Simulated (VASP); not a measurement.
# ZnCdO2 (Cmmm) in VASP: notebook

ZnCdO2 is run at these levels: PBE; tasks: single point, relaxation of cell and atoms.

Program: VASP 6.6.1. These are calculated values, not measurements. Logs are shortened: lines on timing, memory, paths and dates and some standing lists are left out, and cuts for length are marked.

## (1) The cell of the first run

The structure is orthorhombic, space group Cmmm (No. 65). Conventional cell: a = 8.163 Å, b = 8.163 Å, c = 3.409 Å, α = 90.00°, β = 90.00°, γ = 90.00°. Within 2.7 Å of Zn (site symmetry m2m) lie 4 O at 2.03 to 2.11 Å. Cd (site symmetry 2mm) has 4 O at 2.03 to 2.11 Å within 2.7 Å. O (site symmetry m2m) has 2 Zn at 2.03 Å and 2 Cd at 2.11 Å within 2.7 Å. O (site symmetry 2mm) has 2 Cd at 2.03 Å and 2 Zn at 2.11 Å within 2.7 Å.

## (2) Single point, PBE

INCAR

```
SYSTEM = ZnCdO2
ALGO = Normal ; EDIFF = 1E-6
ENCUT = 600 ; GGA = PE
GGA_COMPAT = .False. ; ISIF = 2
ISMEAR = 0 ; LASPH = .True.
LCHARG = .True. ; LELF = .True.
LREAL = .False. ; LVHAR = .True.
LWAVE = .False. ; NBANDS = 46
NELM = 120 ; PREC = Accurate
SIGMA = 0.1
```

KPOINTS

```
k-points
0
Gamma
  4 4 6
  0 0 0
```

POSCAR

```
ZnCdO2
1.0
    4.0813087800     -4.0813087800      0.0000000000
    4.0813087800      4.0813087800      0.0000000000
    0.0000000000      0.0000000000      3.4089566800
Zn Cd O
2 2 4
Direct
    0.6819728400      0.6819728400      0.0000000000
    0.3180271600      0.3180271600      0.0000000000
    0.8180271600      0.1819728400      0.5000000000
    0.1819728400      0.8180271600      0.5000000000
    0.8172472300      0.8172472300      0.5000000000
    0.1827527700      0.1827527700      0.5000000000
    0.3172472300      0.6827527700      0.0000000000
    0.6827527700      0.3172472300      0.0000000000
```

Potentials or basis: VASP PAW PBE potentials, release 64 (Zn, Cd, O).

On the command line:

```bash
$ cat potpaw_PBE.64/Zn/POTCAR potpaw_PBE.64/Cd/POTCAR potpaw_PBE.64/O/POTCAR > POTCAR
$ mpirun -np 1 vasp_std > vasp.out
```

OUTCAR:

```text
SYSTEM = ZnCdO2
   EDIFF = 1E-6
   ENCUT = 600
   GGA = PE
   ISIF = 2
   ISMEAR = 0
   LASPH = .True.
   LREAL = .False.
   NELM = 120
   PREC = Accurate

 ion  position               nearest neighbor table
   1  0.682  0.682  0.000-   5 2.03   5 2.03   8 2.11   7 2.11   2 2.97
   2  0.318  0.318  0.000-   6 2.03   6 2.03   8 2.11   7 2.11   1 2.97
   3  0.818  0.182  0.500-   8 2.03   8 2.03   5 2.11   6 2.11   4 2.97
   4  0.182  0.818  0.500-   7 2.03   7 2.03   5 2.11   6 2.11   3 2.97
   5  0.817  0.817  0.500-   1 2.03   1 2.03   4 2.11   3 2.11
   6  0.183  0.183  0.500-   2 2.03   2 2.03   4 2.11   3 2.11
   7  0.317  0.683  0.000-   4 2.03   4 2.03   1 2.11   2 2.11
   8  0.683  0.317  0.000-   3 2.03   3 2.03   1 2.11   2 2.11

  LATTYP: Found a simple tetragonal cell.
 ALAT       =     5.7718422289
 C/A-ratio  =     0.5906184793

  Lattice vectors:

 A1 = (   4.0813087800,  -4.0813087800,   0.0000000000)
 A2 = (   4.0813087800,   4.0813087800,   0.0000000000)
 A3 = (   0.0000000000,   0.0000000000,   3.4089566800)

Analysis of symmetry for initial positions (statically):
=====================================================================
 Subroutine PRICEL returns:
 Original cell was already a primitive cell.

 Routine SETGRP: Setting up the symmetry group for a
 simple tetragonal supercell.

 Subroutine GETGRP returns: Found  8 space group operations
 (whereof  8 operations were pure point group operations)
 out of a pool of 16 trial point group operations.

The static configuration has the point symmetry D_2h.

Analysis of symmetry for dynamics (positions and initial velocities):
=====================================================================
 Subroutine PRICEL returns:
 Original cell was already a primitive cell.

 Routine SETGRP: Setting up the symmetry group for a
 simple tetragonal supercell.

 Subroutine GETGRP returns: Found  8 space group operations
 (whereof  8 operations were pure point group operations)
 out of a pool of 16 trial point group operations.

The dynamic configuration has the point symmetry D_2h.

 Subroutine INISYM returns: Found  8 space group operations
 (whereof  8 operations are pure point group operations),
 and found     1 'primitive' translations

----------------------------------------------------------------------------------------

                                     Primitive cell

  volume of cell :     113.5665

  direct lattice vectors                    reciprocal lattice vectors
     4.081308780 -4.081308780  0.000000000     0.122509721 -0.122509721  0.000000000
     4.081308780  4.081308780  0.000000000     0.122509721  0.122509721  0.000000000
[... 109 lines left out ...]
   NUPDOWN=      -1.0000    fix difference up-down
   EMIN   =  10.00;   EMAX   =-10.00  energy-range for DOS
   EFERMI =   0.00;   METHOD = LEGACY
   ISMEAR =     0;   SIGMA  =   0.10  broadening in eV -4-tet -1-fermi 0-gaus
   EFERMI_NEDOS =   21; number of points for ismear=-14 and -15
   IALGO  =     38    algorithm
   IMIX   =      4    mixing-type and parameters
     AMIX     =   0.40;   BMIX     =  1.00
     AMIX_MAG =   1.60;   BMIX_MAG =  1.00
  volume/ion in A,a.u.               =      14.20        95.80
  Fermi-wavevector in a.u.,A,eV,Ry     =   1.406378  2.657670 26.910968  1.977900
  Thomas-Fermi vector in A             =   2.528745
   LORBIT       =      0    0 simple, 1 ext, 2 COOP (PROOUT), +10 PAW based schemes
   GGA     = PE    functional components
   LHFCALC =     F    Hartree Fock is set to
   AEXX    =    0.0000 exact exchange contribution
   IVDW    =     0    specifies the selected vdW correction
   LEPSILON=     F    determine dielectric tensor
   LRPA    =     F    only Hartree local field effects (RPA)
 non-spin polarized calculation
 Gauss-broadening in eV      SIGMA  =   0.10
  energy-cutoff  :      600.00
  volume of cell :      113.57
 maximum number of plane-waves:      3833
 NGX is ok and might be reduce to    48
   NGX = 23   NGY = 23   NGZ = 13

 number of electron      72.0000012 magnetization

 Free energy of the ion-electron system (eV)
  ---------------------------------------------------
  ext. energy  EPLUGINS =         0.00000000
  ---------------------------------------------------
  free energy    TOTEN  =       -31.73203252 eV

  energy without entropy =      -31.73089670  energy(sigma->0) =      -31.73146461

 E-fermi :   1.0003     XC(G=0): -10.3848

 val. band max:        0.9476858098   @ k =   0.0000   0.0000   0.0000
 cond. band min:       1.0418068302   @ k =   0.0000   0.0000   0.0000
 fundamental gap:      0.0941210205
 Fermi energy:         1.0003465536

 k-point     1 :       0.0000    0.0000    0.0000
  band No.  band energies     occupation
      1     -16.8655      2.00000
      2     -16.4428      2.00000
      3     -16.3455      2.00000
      4     -16.3185      2.00000
      5      -6.4811      2.00000
      6      -6.4448      2.00000
[... 1165 lines left out ...]
     45       9.6577      0.00000
     46       9.7903      0.00000

 [... further k-points ...]

------------------------ aborting loop because EDIFF is reached ----------------------------------------

  FORCE on cell =-STRESS in cart. coord.  units (eV):
  Direction    XX          YY          ZZ          XY          YZ          ZX
  --------------------------------------------------------------------------------------
  -------------------------------------------------------------------------------------
  Total        3.8866397     12.5523510     10.2651466      0.0000000      0.0000000      0.0000000
  in kB       54.8320502    177.0864253    144.8189361      0.0000000      0.0000000      0.0000000
  external PRESSURE =     125.5791372 kB  Pullay stress =       0.0000000 kB

 VOLUME and BASIS-vectors are now :
 -----------------------------------------------------------------------------
  energy-cutoff  :      600.00
  volume of cell :      113.57
      direct lattice vectors                 reciprocal lattice vectors
     4.081308780 -4.081308780  0.000000000     0.122509721 -0.122509721  0.000000000
     4.081308780  4.081308780  0.000000000     0.122509721  0.122509721  0.000000000
     0.000000000  0.000000000  3.408956680     0.000000000  0.000000000  0.293344883

 POSITION                                       TOTAL-FORCE (eV/Angst)
 -----------------------------------------------------------------------------------
      5.56668      0.00000      0.00000        -0.330330      0.000000     -0.000000
      2.59593      0.00000      0.00000         0.330330      0.000000      0.000000
      4.08131     -2.59593      1.70448         0.000000      0.567349      0.000000
      4.08131      2.59593      1.70448         0.000000     -0.567349      0.000000
      6.67088      0.00000      1.70448        -2.863237      0.000000      0.000000
      1.49174      0.00000      1.70448         2.863237      0.000000      0.000000
      4.08131      1.49174      0.00000         0.000000     -3.045200     -0.000000
      4.08131     -1.49174      0.00000         0.000000      3.045200      0.000000
 -----------------------------------------------------------------------------------
    total drift:                                0.000000      0.000000      0.000000

  FREE ENERGIE OF THE ION-ELECTRON SYSTEM (eV)
  ---------------------------------------------------
  free  energy   TOTEN  =       -31.7320325197 eV

  energy  without entropy=      -31.7308967045  energy(sigma->0) =      -31.73146461
```

OSZICAR:

```text
N       E                     dE             d eps       ncg     rms          rms(c)
DAV:   1     0.851958586219E+03    0.85196E+03   -0.39007E+04  2576   0.213E+03
DAV:   2     0.799674650282E+02   -0.77199E+03   -0.73395E+03  2628   0.540E+02
DAV:   3    -0.340357684684E+02   -0.11400E+03   -0.11131E+03  2870   0.193E+02
DAV:   4    -0.391604387105E+02   -0.51247E+01   -0.50942E+01  2886   0.442E+01
DAV:   5    -0.392073549129E+02   -0.46916E-01   -0.46903E-01  2782   0.441E+00    0.263E+01
DAV:   6    -0.313697503617E+02    0.78376E+01   -0.23836E+01  4470   0.745E+01    0.161E+01
DAV:   7    -0.318186877449E+02   -0.44894E+00   -0.68814E+00  2696   0.214E+01    0.115E+01
DAV:   8    -0.320003383324E+02   -0.18165E+00   -0.24488E+00  3064   0.131E+01    0.460E+00
DAV:   9    -0.317234271498E+02    0.27691E+00   -0.77711E-01  3594   0.938E+00    0.641E-01
DAV:  10    -0.317308243707E+02   -0.73972E-02   -0.12678E-01  2732   0.225E+00    0.232E-01
DAV:  11    -0.317317627396E+02   -0.93837E-03   -0.35589E-03  2916   0.671E-01    0.145E-01
DAV:  12    -0.317319921557E+02   -0.22942E-03   -0.38766E-04  2844   0.302E-01    0.471E-02
DAV:  13    -0.317320387872E+02   -0.46631E-04   -0.95537E-05  3070   0.137E-01    0.482E-02
DAV:  14    -0.317320342748E+02    0.45124E-05   -0.38400E-05  2800   0.483E-02    0.228E-02
DAV:  15    -0.317320321126E+02    0.21622E-05   -0.38583E-05  3274   0.493E-02    0.107E-02
DAV:  16    -0.317320325197E+02   -0.40709E-06   -0.38369E-06  2790   0.159E-02
   1 F= -.31732033E+02 E0= -.31731465E+02  d E =-.113582E-02
```

Wall time 5.2 min (1 thread of Oxide Virtual Turin-like, shared host); peak memory 0.3 GiB.

Results:

```yaml
Free_energy: -31.7320 eV
Pressure: 12.6 GPa
Largest_force: 3.045 eV/Å
Band_gap_on_the_k_mesh: 0.09 eV
```

Forces on the atoms (eV/Å):
```
Zn  -0.330  0.000  0.000
Zn   0.330  0.000  0.000
Cd   0.000  0.567  0.000
Cd   0.000 -0.567  0.000
O   -2.863  0.000  0.000
O    2.863  0.000  0.000
O    0.000 -3.045  0.000
O    0.000  3.045  0.000
```

Stress tensor (GPa, compression positive):
```
 5.48  0.00  0.00
 0.00 17.71  0.00
 0.00  0.00 14.48
```

Caveat: the stress differs along the axes, from 5 to 18 GPa; semilocal functionals underestimate gaps, and a narrow one can read as zero; forces of over 1 eV/Å act on the atoms, so gaps and moduli don't describe the material at rest.

## (3) Single point, PBE

This run uses another cell than the first one, of 15.14 Å³/atom.

INCAR

```
PREC = Accurate
ENCUT = 600
EDIFF = 1E-6
ISMEAR = 0
SIGMA = 0.1
LREAL = False
LASPH = True
NELM = 120
ALGO = Normal
ISIF = 2
LWAVE = False
LCHARG = False
GGA = PE
NBANDS = 46
GGA_COMPAT = False
```

KPOINTS

```
regular mesh
0
Gamma
  4 4 6
```

POSCAR

```
ZnCdO2
1.0
    4.0227737739     -4.4006775422      0.0000000000
    4.0227737739      4.4006775422      0.0000000000
    0.0000000000      0.0000000000      3.4210058642
Zn Cd O
2 2 4
Direct
    0.6779941016      0.6779941016      0.0000000000
    0.3220058984      0.3220058984      0.0000000000
    0.8145638747      0.1854361253      0.5000000000
    0.1854361253      0.8145638747      0.5000000000
    0.8050326471      0.8050326471      0.5000000000
    0.1949673529      0.1949673529      0.5000000000
    0.3376849874      0.6623150126      0.0000000000
    0.6623150126      0.3376849874      0.0000000000
```

Potentials or basis: VASP PAW PBE potentials, release 64 (Zn, Cd, O).

On the command line:

```bash
$ cat potpaw_PBE.64/Zn/POTCAR potpaw_PBE.64/Cd/POTCAR potpaw_PBE.64/O/POTCAR > POTCAR
$ mpirun -np 1 vasp_std > vasp.out
```

Run time: 4.5 min. Hardware: 1 thread of Oxide Virtual Turin-like, shared host; peak memory 0.31 GiB.

The run converged. Its results:

| Quantity | Value |
| --- | --- |
| Free energy | -33.0218 eV |
| Pressure | 0.9 GPa |
| Largest force | 0.047 eV/Å |
| Band gap on the k mesh | 0.10 eV |

Forces in eV/Å, atoms in the order of the input:
```
Zn  -0.005  0.000  0.000
Zn   0.005  0.000  0.000
Cd   0.000 -0.026  0.000
Cd   0.000  0.026  0.000
O   -0.006  0.000  0.000
O    0.006  0.000  0.000
O    0.000 -0.047  0.000
O    0.000  0.047  0.000
```

Stress tensor (GPa, compression positive):
```
0.61 0.00 0.00
0.00 1.00 0.00
0.00 0.00 0.97
```

Levels at points of the mesh, in eV from the valence-band top:
```
           k point  band 33  band 34  band 35  band 36  band 37  band 38  band 39  band 40
(0.00, 0.00, 0.00)    -0.40    -0.37    -0.12     0.00     0.10     4.08     4.60     6.15
(0.50, 0.00, 0.00)    -0.53    -0.52    -0.41    -0.28     2.25     2.50     4.98     5.51
(0.50, 0.50, 0.00)    -0.91    -0.67    -0.60    -0.57     2.78     3.66     3.82     4.13
(0.00, 0.00, 0.50)    -1.51    -1.39    -1.34    -1.09     4.60     4.92     6.67     7.31
(0.50, 0.00, 0.50)    -1.43    -1.28    -1.00    -0.88     4.76     5.19     5.55     5.92
(0.50, 0.50, 0.50)    -1.29    -1.20    -1.08    -1.08     4.74     5.10     5.12     5.25
```

Caveat: semilocal functionals underestimate gaps, and a narrow one can read as zero.

(Part 1 of 2 ends here.)
